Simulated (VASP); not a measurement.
# CdF2 (Fm-3m) in VASP: single point with r2SCAN

Aim: the single point of CdF2 with r2SCAN.

Everything below comes from runs of VASP 6.6.1. Logs are shortened: lines on timing, memory, paths and dates and some standing lists are left out, and cuts for length are marked.

## 1. Starting point

Symmetry: Fm-3m, No. 225, cubic system. The conventional cell has a = 5.297 Å, b = 5.297 Å, c = 5.297 Å, α = 90.00°, β = 90.00°, γ = 90.00°. Cd (site symmetry m-3m) is surrounded by 8 F at 2.29 Å. Around F (site symmetry -43m) lie 4 Cd at 2.29 Å.

## 2. Single point, r2SCAN

Contents of POSCAR:

```
CdF2
1.0
    0.0000000000      2.6487099273      2.6487099273
    2.6487099273      0.0000000000      2.6487099273
    2.6487099273      2.6487099273      0.0000000000
Cd F
1 2
Direct
    0.0000000000      0.0000000000      0.0000000000
    0.2500000000      0.2500000000      0.2500000000
    0.7500000000      0.7500000000      0.7500000000
```

Contents of INCAR.step1:

```
PREC = Accurate ; ENCUT = 520
ISMEAR = 0 ; SIGMA = 0.01
LREAL = F ; LASPH = T
NELM = 60 ; NBANDS = 20
GGA = PE ; ALGO = Normal
EDIFF = 1E-4 ; LWAVE = T
LCHARG = F
```

Contents of INCAR.step2:

```
PREC = Accurate ; ENCUT = 520
EDIFF = 1E-7 ; ISMEAR = 0
SIGMA = 0.01 ; LREAL = F
LASPH = T ; NELM = 60
ALGO = Normal ; ISIF = 2
LWAVE = F ; LCHARG = F
METAGGA = R2SCAN ; LMIXTAU = T
NBANDS = 20 ; ISTART = 1
```

Contents of KPOINTS:

```
regular mesh
0
Gamma
  8 8 8
```

Potentials or basis: VASP PAW PBE potentials, release 64 (Cd, F).

Run with:

```bash
$ cat potpaw_PBE.64/Cd/POTCAR potpaw_PBE.64/F/POTCAR > POTCAR
$ cp INCAR.step1 INCAR
$ mpirun -np 1 vasp_std > vasp.out
$ cp INCAR.step2 INCAR
$ mpirun -np 1 vasp_std > vasp.out
```

OUTCAR:

```text
PREC = Accurate
   ENCUT = 520
   EDIFF = 1E-7
   ISMEAR = 0
   LREAL = F
   LASPH = T
   NELM = 60
   ISIF = 2
   METAGGA = R2SCAN
   ISTART = 1

 ion  position               nearest neighbor table
   1  0.000  0.000  0.000-   3 2.29   3 2.29   3 2.29   2 2.29   2 2.29   2 2.29   3 2.29   2 2.29

   2  0.250  0.250  0.250-   1 2.29   1 2.29   1 2.29   1 2.29
   3  0.750  0.750  0.750-   1 2.29   1 2.29   1 2.29   1 2.29

  LATTYP: Found a face centered cubic cell.
 ALAT       =     5.2974198546

  Lattice vectors:

 A1 = (   0.0000000000,   2.6487099273,   2.6487099273)
 A2 = (   2.6487099273,   0.0000000000,   2.6487099273)
 A3 = (   2.6487099273,   2.6487099273,   0.0000000000)

Analysis of symmetry for initial positions (statically):
=====================================================================
 Subroutine PRICEL returns:
 Original cell was already a primitive cell.

 Routine SETGRP: Setting up the symmetry group for a
 face centered cubic supercell.

 Subroutine GETGRP returns: Found 48 space group operations
 (whereof 48 operations were pure point group operations)
 out of a pool of 48 trial point group operations.

The static configuration has the point symmetry O_h .

Analysis of symmetry for dynamics (positions and initial velocities):
=====================================================================
 Subroutine PRICEL returns:
 Original cell was already a primitive cell.

 Routine SETGRP: Setting up the symmetry group for a
 face centered cubic supercell.

 Subroutine GETGRP returns: Found 48 space group operations
 (whereof 48 operations were pure point group operations)
 out of a pool of 48 trial point group operations.

The dynamic configuration has the point symmetry O_h .

 Subroutine INISYM returns: Found 48 space group operations
 (whereof 48 operations are pure point group operations),
 and found     1 'primitive' translations

----------------------------------------------------------------------------------------

                                     Primitive cell

  volume of cell :      37.1649

  direct lattice vectors                    reciprocal lattice vectors
     0.000000000  2.648709927  2.648709927    -0.188771143  0.188771143  0.188771143
     2.648709927  0.000000000  2.648709927     0.188771143 -0.188771143  0.188771143
     2.648709927  2.648709927  0.000000000     0.188771143  0.188771143 -0.188771143

  length of vectors
     3.745841502  3.745841502  3.745841502     0.326961210  0.326961210  0.326961210

  position of ions in fractional coordinates (direct lattice)
     0.000000000  0.000000000  0.000000000
     0.250000000  0.250000000  0.250000000
     0.750000000  0.750000000  0.750000000

  ion indices of the primitive-cell ions
   primitive index   ion index
                 1           1
                 2           2
                 3           3

----------------------------------------------------------------------------------------

 KPOINTS: regular mesh

Automatic generation of k-mesh.
 Grid dimensions read from file:
 generate k-points for:    8    8    8

 Generating k-lattice:

  Cartesian coordinates                     Fractional coordinates (reciprocal lattice)
    -0.023596393  0.023596393  0.023596393     0.125000000  0.000000000  0.000000000
     0.023596393 -0.023596393  0.023596393     0.000000000  0.125000000  0.000000000
     0.023596393  0.023596393 -0.023596393     0.000000000  0.000000000  0.125000000

  Length of vectors
     0.040870151  0.040870151  0.040870151

  Shift w.r.t. Gamma in fractional coordinates (k-lattice)
     0.000000000  0.000000000  0.000000000

 Subroutine IBZKPT returns following result:
 ===========================================

 Found     29 irreducible k-points:

 Following reciprocal coordinates:
            Coordinates               Weight
  0.000000  0.000000  0.000000      1.000000
  0.125000  0.000000  0.000000      8.000000
  0.250000  0.000000  0.000000      8.000000
  0.375000  0.000000  0.000000      8.000000
  0.500000  0.000000  0.000000      4.000000
  0.125000  0.125000  0.000000      6.000000
[... 16 lines left out ...]
  0.500000  0.250000  0.125000     48.000000
 -0.375000  0.250000  0.125000     24.000000
 [... further k-points ...]
   k-points           NKPTS =     29   k-points in BZ     NKDIM =     29   number of bands    NBANDS=     20
   number of dos      NEDOS =    301   number of ions     NIONS =      3
   total plane-waves  NPLWV =  21952
   dimension x,y,z NGX =    28 NGY =   28 NGZ =   28
   dimension x,y,z NGXF=    56 NGYF=   56 NGZF=   56
   ions per type =               1   2
   NGX,Y,Z   is equivalent  to a cutoff of  12.43, 12.43, 12.43 a.u.
   NGXF,Y,Z  is equivalent  to a cutoff of  24.85, 24.85, 24.85 a.u.
 SYSTEM =  unknown system
   PREC   = accura    normal or accurate (medium, high low for compatibility)
   ISTART =      1    job   : 0-new  1-cont  2-samecut
   ICHARG =      0    charge: 1-file 2-atom 10-const
   ISPIN  =      1    spin polarized calculation?
   LNONCOLLINEAR =      F non collinear calculations
   LSORBIT =      F    spin-orbit coupling
   LASPH  =      T    aspherical Exc in radial PAW
   ENCUT  =  520.0 eV  38.22 Ry    6.18 a.u.   6.96  6.96  6.96*2*pi/ulx,y,z
   NELM   =     60;   NELMIN=  2; NELMDL=  0     # of ELM steps
   EDIFF  = 0.1E-06   stopping-criterion for ELM
   LREAL  =      F    real-space projection
   EDIFFG = 0.1E-05   stopping-criterion for IOM
   NSW    =      0    number of steps for IOM
   IBRION =     -1    ionic relax: 0-MD 1-quasi-New 2-CG
   NFREE  =      0    steps in history (QN), initial steepest desc. (CG)
   ISIF   =      2    stress and relaxation
   ISYM   =      2    0-nonsym 1-usesym 2-fastsym
   POTIM  = 0.5000    time-step for ionic-motion
   TEBEG  =    0.0;   TEEND  =   0.0 temperature during run
   PSTRESS=    0.0 pullay stress
   NELECT =      26.0000    total number of electrons
   NUPDOWN=      -1.0000    fix difference up-down
   EMIN   =  10.00;   EMAX   =-10.00  energy-range for DOS
   EFERMI =   0.00;   METHOD = LEGACY
   ISMEAR =     0;   SIGMA  =   0.01  broadening in eV -4-tet -1-fermi 0-gaus
   EFERMI_NEDOS =   21; number of points for ismear=-14 and -15
   IALGO  =     38    algorithm
   IMIX   =      4    mixing-type and parameters
     AMIX     =   0.40;   BMIX     =  1.00
     AMIX_MAG =   1.60;   BMIX_MAG =  1.00
  volume/ion in A,a.u.               =      12.39        83.60
  Fermi-wavevector in a.u.,A,eV,Ry     =   1.453299  2.746336 28.736553  2.112077
  Thomas-Fermi vector in A             =   2.570581
   LORBIT       =      0    0 simple, 1 ext, 2 COOP (PROOUT), +10 PAW based schemes
   METAGGA = R2SCAN    functional components
   LHFCALC =     F    Hartree Fock is set to
   AEXX    =    0.0000 exact exchange contribution
   IVDW    =     0    specifies the selected vdW correction
   LEPSILON=     F    determine dielectric tensor
   LRPA    =     F    only Hartree local field effects (RPA)
 non-spin polarized calculation
 Gauss-broadening in eV      SIGMA  =   0.01
  energy-cutoff  :      520.00
  volume of cell :       37.16
 maximum number of plane-waves:      1012
   NGX = 13   NGY = 13   NGZ = 13

 number of electron      26.0000020 magnetization

 Free energy of the ion-electron system (eV)
  ---------------------------------------------------
  ext. energy  EPLUGINS =         0.00000000
  ---------------------------------------------------
  free energy    TOTEN  =       -33.66327865 eV

  energy without entropy =      -33.66327865  energy(sigma->0) =      -33.66327865

 E-fermi :  -1.4119     XC(G=0): -11.3482

 val. band max:       -1.4685930107   @ k =  -0.2500   0.5000   0.2500
 cond. band min:       2.4664015928   @ k =   0.0000   0.0000   0.0000
 fundamental gap:      3.9349946036
 Fermi energy:        -1.4118704878

 k-point     1 :       0.0000    0.0000    0.0000
  band No.  band energies     occupation
      1     -23.7115      2.00000
      2     -22.4981      2.00000
      3      -7.2835      2.00000
      4      -7.2834      2.00000
      5      -7.2834      2.00000
      6      -5.7970      2.00000
[... 12 lines left out ...]
     19      19.7837      0.00000
     20      19.7837      0.00000

 k-point     2 :       0.1250    0.0000    0.0000
  band No.  band energies     occupation
      1     -23.6574      2.00000
      2     -22.5483      2.00000
      3      -7.2153      2.00000
      4      -7.2153      2.00000
      5      -7.0929      2.00000
      6      -5.8217      2.00000
[... 12 lines left out ...]
     19      19.3826      0.00000
     20      19.3826      0.00000

 k-point     3 :       0.2500    0.0000    0.0000
  band No.  band energies     occupation
      1     -23.5108      2.00000
      2     -22.6820      2.00000
      3      -7.0558      2.00000
      4      -7.0558      2.00000
      5      -6.5752      2.00000
      6      -5.8459      2.00000
[... 12 lines left out ...]
     19      18.6749      0.00000
     20      19.3648      0.00000

 k-point     4 :       0.3750    0.0000    0.0000
  band No.  band energies     occupation
      1     -23.3094      2.00000
      2     -22.8671      2.00000
      3      -6.9205      2.00000
      4      -6.9205      2.00000
      5      -5.9007      2.00000
      6      -5.7852      2.00000
[... 12 lines left out ...]
     19      18.1069      0.00000
     20      18.9308      0.00000

 k-point     5 :       0.5000    0.0000    0.0000
  band No.  band energies     occupation
      1     -23.1265      2.00000
      2     -23.0424      2.00000
      3      -6.8781      2.00000
      4      -6.8781      2.00000
      5      -5.7184      2.00000
      6      -5.7184      2.00000
[... 12 lines left out ...]
     19      17.8695      0.00000
     20      18.5429      0.00000
[... 353 lines left out ...]
      6      -5.6683      2.00000
[... 12 lines left out ...]
     19      19.5785      0.00000
     20      21.4089      0.00000

 k-point    22 :       0.3750    0.2500    0.1250
  band No.  band energies     occupation
      1     -23.4083      2.00000
      2     -22.7661      2.00000
      3      -6.9106      2.00000
      4      -6.8463      2.00000
      5      -6.2361      2.00000
      6      -6.1617      2.00000
[... 12 lines left out ...]
     19      19.3408      0.00000
     20      22.1534      0.00000

 k-point    23 :       0.5000    0.2500    0.1250
  band No.  band energies     occupation
      1     -23.2460      2.00000
      2     -22.9088      2.00000
      3      -6.8089      2.00000
      4      -6.6637      2.00000
      5      -6.1306      2.00000
      6      -5.8172      2.00000
[... 12 lines left out ...]
     19      18.7049      0.00000
     20      22.0609      0.00000

 k-point    24 :      -0.3750    0.2500    0.1250
  band No.  band energies     occupation
      1     -23.0941      2.00000
      2     -23.0519      2.00000
      3      -6.7742      2.00000
      4      -6.6172      2.00000
      5      -5.9144      2.00000
      6      -5.8630      2.00000
[... 12 lines left out ...]
     19      18.4203      0.00000
     20      22.4098      0.00000

 [... further k-points ...]
[... 5 lines left out ...]
  --------------------------------------------------------------------------------------
  -------------------------------------------------------------------------------------
  Total        1.8246194      1.8246194      1.8246194     -0.0000000      0.0000000      0.0000000
  in kB       78.6592283     78.6592283     78.6592283     -0.0000000      0.0000000      0.0000000
  external PRESSURE =      78.6592283 kB  Pullay stress =       0.0000000 kB

 VOLUME and BASIS-vectors are now :
 -----------------------------------------------------------------------------
  energy-cutoff  :      520.00
  volume of cell :       37.16
      direct lattice vectors                 reciprocal lattice vectors
     0.000000000  2.648709927  2.648709927    -0.188771143  0.188771143  0.188771143
     2.648709927  0.000000000  2.648709927     0.188771143 -0.188771143  0.188771143
     2.648709927  2.648709927  0.000000000     0.188771143  0.188771143 -0.188771143

 POSITION                                       TOTAL-FORCE (eV/Angst)
 -----------------------------------------------------------------------------------
      0.00000      0.00000      0.00000        -0.000000      0.000000     -0.000000
      1.32435      1.32435      1.32435         0.000000      0.000000      0.000000
      3.97306      3.97306      3.97306        -0.000000     -0.000000     -0.000000
 -----------------------------------------------------------------------------------
    total drift:                                0.000000      0.000000      0.000000

  FREE ENERGIE OF THE ION-ELECTRON SYSTEM (eV)
  ---------------------------------------------------
  free  energy   TOTEN  =       -33.6632786456 eV

  energy  without entropy=      -33.6632786456  energy(sigma->0) =      -33.66327865
```

Wall time 88 s (1 thread of AMD EPYC 7R13 (Zen 3), shared host); peak memory 0.14 GiB.

Results:

| Property | Result |
| --- | --- |
| Free energy | -33.6633 eV |
| Pressure | 7.9 GPa |
| Band gap on the k mesh | 3.94 eV, indirect (least direct gap 4.36 eV) |

Caveat: the PAW data sets were made with another functional, which shifts forces and pressure a little.
